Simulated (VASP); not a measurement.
# Na3BrO (P4/mmm) in VASP: further runs, part 2 of 2

VASP 6.6.1.

### Step 3. Single point, PBEsol

This run uses another cell than the first one, of 18.82 Å³/atom, 1.020 times its volume.

INCAR reads:

```
ALGO     = Normal         # electronic algorithm
EDIFF    = 1E-6           # SCF threshold, eV
ENCUT    = 520            # plane-wave cutoff, eV
GGA      = PS             # functional
ISIF     = 2              # what is computed and relaxed
ISMEAR   = 0              # smearing method
LASPH    = T              # aspherical terms in the spheres
LCHARG   = T              # write CHGCAR
LELF     = T              # ELF
LREAL    = F              # projectors in reciprocal space
LVHAR    = T            
LWAVE    = F              # write WAVECAR
NBANDS   = 25             # bands
NELM     = 80             # most SCF steps
PREC     = Accurate       # precision mode
SIGMA    = 0.05           # smearing width, eV
```

KPOINTS reads:

```
k-points
0
Gamma
  4 4 4
```

POSCAR reads:

```
Na3BrO
1.0
    4.5331300000      0.0000000000      0.0000000000
    0.0000000000      4.5331300000      0.0000000000
    0.0000000000      0.0000000000      4.5784613000
Na Br O
3 1 1
Direct
    0.0000000000      0.5000000000      0.5000000000
    0.5000000000      0.0000000000      0.5000000000
    0.5000000000      0.5000000000      0.0000000000
    0.0000000000      0.0000000000      0.0000000000
    0.5000000000      0.5000000000      0.5000000000
```

Potentials or basis: VASP PAW PBE potentials, release 64 (Na_pv, Br, O).

On the command line:

```sh
$ cat potpaw_PBE.64/Na_pv/POTCAR potpaw_PBE.64/Br/POTCAR potpaw_PBE.64/O/POTCAR > POTCAR
$ mpirun -np 1 vasp_std > vasp.out
```

OUTCAR:

```text
EDIFF = 1E-6
   ENCUT = 520
   GGA = PS
   ISIF = 2
   ISMEAR = 0
   LASPH = T
   LREAL = F
   NELM = 80
   PREC = Accurate

 ion  position               nearest neighbor table
   1  0.000  0.500  0.500-   5 2.27   5 2.27
   2  0.500  0.000  0.500-   5 2.27   5 2.27
   3  0.500  0.500  0.000-   5 2.29   5 2.29
   4  0.000  0.000  0.000-
   5  0.500  0.500  0.500-   1 2.27   2 2.27   2 2.27   1 2.27   3 2.29   3 2.29

  LATTYP: Found a simple tetragonal cell.
 ALAT       =     4.5331300000
 C/A-ratio  =     1.0100000000

  Lattice vectors:

 A1 = (   4.5331300000,   0.0000000000,   0.0000000000)
 A2 = (   0.0000000000,   4.5331300000,   0.0000000000)
 A3 = (   0.0000000000,   0.0000000000,   4.5784613000)

Analysis of symmetry for initial positions (statically):
=====================================================================
 Subroutine PRICEL returns:
 Original cell was already a primitive cell.

 Routine SETGRP: Setting up the symmetry group for a
 simple tetragonal supercell.

 Subroutine GETGRP returns: Found 16 space group operations
 (whereof 16 operations were pure point group operations)
 out of a pool of 16 trial point group operations.

The static configuration has the point symmetry D_4h.

Analysis of symmetry for dynamics (positions and initial velocities):
=====================================================================
 Subroutine PRICEL returns:
 Original cell was already a primitive cell.

 Routine SETGRP: Setting up the symmetry group for a
 simple tetragonal supercell.

 Subroutine GETGRP returns: Found 16 space group operations
 (whereof 16 operations were pure point group operations)
 out of a pool of 16 trial point group operations.

The dynamic configuration has the point symmetry D_4h.

 Subroutine INISYM returns: Found 16 space group operations
 (whereof 16 operations are pure point group operations),
 and found     1 'primitive' translations

----------------------------------------------------------------------------------------

                                     Primitive cell

  volume of cell :      94.0840

  direct lattice vectors                    reciprocal lattice vectors
     4.533130000  0.000000000  0.000000000     0.220598130  0.000000000  0.000000000
     0.000000000  4.533130000  0.000000000     0.000000000  0.220598130  0.000000000
     0.000000000  0.000000000  4.578461300     0.000000000  0.000000000  0.218413990

  length of vectors
     4.533130000  4.533130000  4.578461300     0.220598130  0.220598130  0.218413990

  position of ions in fractional coordinates (direct lattice)
     0.000000000  0.500000000  0.500000000
     0.500000000  0.000000000  0.500000000
     0.500000000  0.500000000  0.000000000
     0.000000000  0.000000000  0.000000000
     0.500000000  0.500000000  0.500000000

  ion indices of the primitive-cell ions
   primitive index   ion index
                 1           1
                 2           2
                 3           3
                 4           4
                 5           5

----------------------------------------------------------------------------------------

 KPOINTS: k-points

Automatic generation of k-mesh.
 Grid dimensions read from file:
 generate k-points for:    4    4    4

 Generating k-lattice:

  Cartesian coordinates                     Fractional coordinates (reciprocal lattice)
     0.055149532  0.000000000  0.000000000     0.250000000  0.000000000  0.000000000
     0.000000000  0.055149532  0.000000000     0.000000000  0.250000000  0.000000000
     0.000000000  0.000000000  0.054603497     0.000000000  0.000000000  0.250000000

  Length of vectors
     0.055149532  0.055149532  0.054603497

  Shift w.r.t. Gamma in fractional coordinates (k-lattice)
     0.000000000  0.000000000  0.000000000

 Subroutine IBZKPT returns following result:
 ===========================================

 Found     18 irreducible k-points:

 Following reciprocal coordinates:
            Coordinates               Weight
  0.000000  0.000000  0.000000      1.000000
  0.250000  0.000000  0.000000      4.000000
  0.500000  0.000000  0.000000      2.000000
  0.250000  0.250000  0.000000      4.000000
  0.500000  0.250000  0.000000      4.000000
  0.500000  0.500000  0.000000      1.000000
[... 10 lines left out ...]
  0.500000  0.250000  0.500000      4.000000
  0.500000  0.500000  0.500000      1.000000
   k-points           NKPTS =     18   k-points in BZ     NKDIM =     18   number of bands    NBANDS=     25
   number of dos      NEDOS =    301   number of ions     NIONS =      5
   total plane-waves  NPLWV =  46656
   dimension x,y,z NGX =    36 NGY =   36 NGZ =   36
   dimension x,y,z NGXF=    72 NGYF=   72 NGZF=   72
   ions per type =               3   1   1
   NGX,Y,Z   is equivalent  to a cutoff of  13.20, 13.20, 13.07 a.u.
   NGXF,Y,Z  is equivalent  to a cutoff of  26.40, 26.40, 26.14 a.u.
 SYSTEM =  unknown system
   PREC   = accura    normal or accurate (medium, high low for compatibility)
   ISTART =      0    job   : 0-new  1-cont  2-samecut
   ICHARG =      2    charge: 1-file 2-atom 10-const
   ISPIN  =      1    spin polarized calculation?
   LNONCOLLINEAR =      F non collinear calculations
   LSORBIT =      F    spin-orbit coupling
   LASPH  =      T    aspherical Exc in radial PAW
   ENCUT  =  520.0 eV  38.22 Ry    6.18 a.u.   8.43  8.43  8.51*2*pi/ulx,y,z
   NELM   =     80;   NELMIN=  2; NELMDL= -5     # of ELM steps
   EDIFF  = 0.1E-05   stopping-criterion for ELM
   LREAL  =      F    real-space projection
   EDIFFG = 0.1E-04   stopping-criterion for IOM
   NSW    =      0    number of steps for IOM
   IBRION =     -1    ionic relax: 0-MD 1-quasi-New 2-CG
   NFREE  =      0    steps in history (QN), initial steepest desc. (CG)
   ISIF   =      2    stress and relaxation
   ISYM   =      2    0-nonsym 1-usesym 2-fastsym
   POTIM  = 0.5000    time-step for ionic-motion
   TEBEG  =    0.0;   TEEND  =   0.0 temperature during run
   PSTRESS=    0.0 pullay stress
   NELECT =      34.0000    total number of electrons
   NUPDOWN=      -1.0000    fix difference up-down
   EMIN   =  10.00;   EMAX   =-10.00  energy-range for DOS
   EFERMI =   0.00;   METHOD = LEGACY
   ISMEAR =     0;   SIGMA  =   0.05  broadening in eV -4-tet -1-fermi 0-gaus
   EFERMI_NEDOS =   21; number of points for ismear=-14 and -15
   IALGO  =     38    algorithm
   IMIX   =      4    mixing-type and parameters
     AMIX     =   0.40;   BMIX     =  1.00
     AMIX_MAG =   1.60;   BMIX_MAG =  1.00
  volume/ion in A,a.u.               =      18.82       126.98
  Fermi-wavevector in a.u.,A,eV,Ry     =   1.166082  2.203576 18.500491  1.359748
  Thomas-Fermi vector in A             =   2.302600
   LORBIT       =      0    0 simple, 1 ext, 2 COOP (PROOUT), +10 PAW based schemes
   GGA     = PS    functional components
   LHFCALC =     F    Hartree Fock is set to
   AEXX    =    0.0000 exact exchange contribution
   IVDW    =     0    specifies the selected vdW correction
   LEPSILON=     F    determine dielectric tensor
   LRPA    =     F    only Hartree local field effects (RPA)
 non-spin polarized calculation
 Gauss-broadening in eV      SIGMA  =   0.05
  energy-cutoff  :      520.00
  volume of cell :       94.08
 maximum number of plane-waves:      2550
 NGX is ok and might be reduce to    36
   NGX = 17   NGY = 17   NGZ = 17

 number of electron      33.9999953 magnetization

 Free energy of the ion-electron system (eV)
  ---------------------------------------------------
  ext. energy  EPLUGINS =         0.00000000
  ---------------------------------------------------
  free energy    TOTEN  =       -18.17854055 eV

  energy without entropy =      -18.17854055  energy(sigma->0) =      -18.17854055

 E-fermi :   1.2165     XC(G=0):  -8.6313

 val. band max:        0.9175350818   @ k =   0.0000   0.0000   0.0000
 cond. band min:       2.8202845533   @ k =   0.0000   0.0000   0.0000
 fundamental gap:      1.9027494715
 Fermi energy:         1.2164714738

 k-point     1 :       0.0000    0.0000    0.0000
  band No.  band energies     occupation
      1     -21.2189      2.00000
      2     -21.2189      2.00000
      3     -21.1820      2.00000
      4     -21.1583      2.00000
      5     -21.1583      2.00000
      6     -21.1432      2.00000
[... 493 lines left out ...]
     24       9.8924      0.00000
     25      10.9663      0.00000

------------------------ aborting loop because EDIFF is reached ----------------------------------------

  FORCE on cell =-STRESS in cart. coord.  units (eV):
  Direction    XX          YY          ZZ          XY          YZ          ZX
  --------------------------------------------------------------------------------------
  -------------------------------------------------------------------------------------
  Total        0.1111929      0.1111929     -0.1977239      0.0000000      0.0000000      0.0000000
  in kB        1.8935277      1.8935277     -3.3670825      0.0000000      0.0000000      0.0000000
  external PRESSURE =       0.1399910 kB  Pullay stress =       0.0000000 kB

 VOLUME and BASIS-vectors are now :
 -----------------------------------------------------------------------------
  energy-cutoff  :      520.00
  volume of cell :       94.08
      direct lattice vectors                 reciprocal lattice vectors
     4.533130000  0.000000000  0.000000000     0.220598130  0.000000000  0.000000000
     0.000000000  4.533130000  0.000000000     0.000000000  0.220598130  0.000000000
     0.000000000  0.000000000  4.578461300     0.000000000  0.000000000  0.218413990

 POSITION                                       TOTAL-FORCE (eV/Angst)
 -----------------------------------------------------------------------------------
      0.00000      2.26656      2.28923         0.000000      0.000000      0.000000
      2.26656      0.00000      2.28923         0.000000      0.000000      0.000000
      2.26656      2.26656      0.00000         0.000000      0.000000      0.000000
      0.00000      0.00000      0.00000         0.000000      0.000000      0.000000
      2.26656      2.26656      2.28923         0.000000      0.000000      0.000000
 -----------------------------------------------------------------------------------
    total drift:                                0.000000      0.000000      0.000000

  FREE ENERGIE OF THE ION-ELECTRON SYSTEM (eV)
  ---------------------------------------------------
  free  energy   TOTEN  =       -18.1785405536 eV

  energy  without entropy=      -18.1785405536  energy(sigma->0) =      -18.17854055
```

It took 44 s on 1 thread of Intel Xeon Platinum 8488C (Sapphire Rapids), shared host; peak memory 0.21 GiB.

What came out:

```
Free energy            : -18.1785 eV
Pressure               : 0.0 GPa
Band gap on the k mesh : 1.90 eV, direct
```

Levels at points of the mesh, in eV from the valence-band top:
```tsv
k point	band 13	band 14	band 15	band 16	band 17	band 18	band 19	band 20	band 21	band 22
(0.00, 0.00, 0.00)	-2.70	-2.70	-0.01	0.00	0.00	1.90	4.82	4.88	8.97	8.97
(0.50, 0.00, 0.00)	-2.61	-2.58	-0.80	-0.19	-0.16	4.18	5.48	5.81	7.70	7.77
(0.50, 0.50, 0.00)	-3.52	-2.54	-0.28	-0.28	-0.14	4.44	4.55	7.17	7.17	7.57
(0.00, 0.00, 0.50)	-2.59	-2.59	-0.79	-0.17	-0.17	4.18	5.49	5.75	7.79	7.79
(0.50, 0.00, 0.50)	-3.51	-2.52	-0.28	-0.27	-0.12	4.47	4.55	7.25	7.27	7.48
(0.50, 0.50, 0.50)	-3.22	-3.20	-0.70	-0.70	-0.70	5.96	5.98	5.98	7.73	7.84
```

Caveat: the PAW data sets were made with another functional, which shifts forces and pressure a little.

### Step 4. Single point, PBEsol

This run uses another cell than the first one, of 19.00 Å³/atom, 1.030 times its volume.

INCAR reads:

```
SYSTEM = Na3BrO
ALGO = Normal
EDIFF = 1E-6
ENCUT = 520
GGA = PS
ISIF = 2
ISMEAR = 0
LASPH = .TRUE.
LCHARG = .FALSE.
LREAL = .FALSE.
LWAVE = .FALSE.
NBANDS = 25
NELM = 60
PREC = Accurate
SIGMA = 0.05
```

KPOINTS reads:

```
k-points
0
G
  4 4 4
  0 0 0
```

POSCAR, as its differences from that of step 3:

```diff
@@ -4,3 +4,3 @@
     0.0000000000      4.5331300000      0.0000000000
-    0.0000000000      0.0000000000      4.5784613000
+    0.0000000000      0.0000000000      4.6237926000
 Na Br O
```

On the command line:

```sh
$ cat potpaw_PBE.64/Na_pv/POTCAR potpaw_PBE.64/Br/POTCAR potpaw_PBE.64/O/POTCAR > POTCAR
$ mpirun -np 1 vasp_std > vasp.out
```

It took 40 s on 1 thread of Intel Xeon Platinum 8488C (Sapphire Rapids), shared host; peak memory 0.22 GiB.

The run converged. Its results:

```
Free energy            : -18.1751 eV
Pressure               : -0.3 GPa
Band gap on the k mesh : 1.87 eV, direct
```

Stress tensor (GPa, compression positive):
```
 0.04  0.00  0.00
 0.00  0.04  0.00
 0.00  0.00 -0.95
```

Levels at points of the mesh, in eV from the valence-band top:
```tsv
k point	band 14	band 15	band 16	band 17	band 18	band 19	band 20	band 21
(0.00, 0.00, 0.00)	-2.68	-0.02	0.00	0.00	1.87	4.80	4.90	8.93
(0.50, 0.00, 0.00)	-2.56	-0.80	-0.20	-0.16	4.14	5.47	5.76	7.61
(0.50, 0.50, 0.00)	-2.55	-0.29	-0.29	-0.15	4.40	4.52	7.09	7.09
(0.00, 0.00, 0.50)	-2.57	-0.79	-0.16	-0.16	4.14	5.49	5.64	7.79
(0.50, 0.00, 0.50)	-2.51	-0.28	-0.26	-0.12	4.45	4.52	7.25	7.29
(0.50, 0.50, 0.50)	-3.16	-0.70	-0.70	-0.69	5.92	5.95	5.95	7.60
```

Caveat: the PAW data sets were made with another functional, which shifts forces and pressure a little. As with any semilocal functional, this PBEsol gap is likely too small.

### Step 5. The runs side by side

| cell | gap on the mesh (eV) | pressure (GPa) |
| --- | --- | --- |
| a = 4.533, b = 4.533, c = 4.488 Å, 5 atoms | 1.95 | 0.7 |
| a = 4.533, b = 4.533, c = 4.578 Å, 5 atoms | 1.90 | 0.0 |
| a = 4.533, b = 4.533, c = 4.624 Å, 5 atoms | 1.87 | -0.3 |

Alike in all rows: task single point; level PBEsol; potentials or basis VASP PAW PBE potentials, release 64 (Na_pv, Br, O); no spin polarisation; k mesh 4 × 4 × 4; cutoff (eV) 520; smearing gaussian 0.05 eV.

Caveats: the PAW data sets were made with another functional, which shifts forces and pressure a little.

Absolute energies hang on the potentials; compare differences alone.
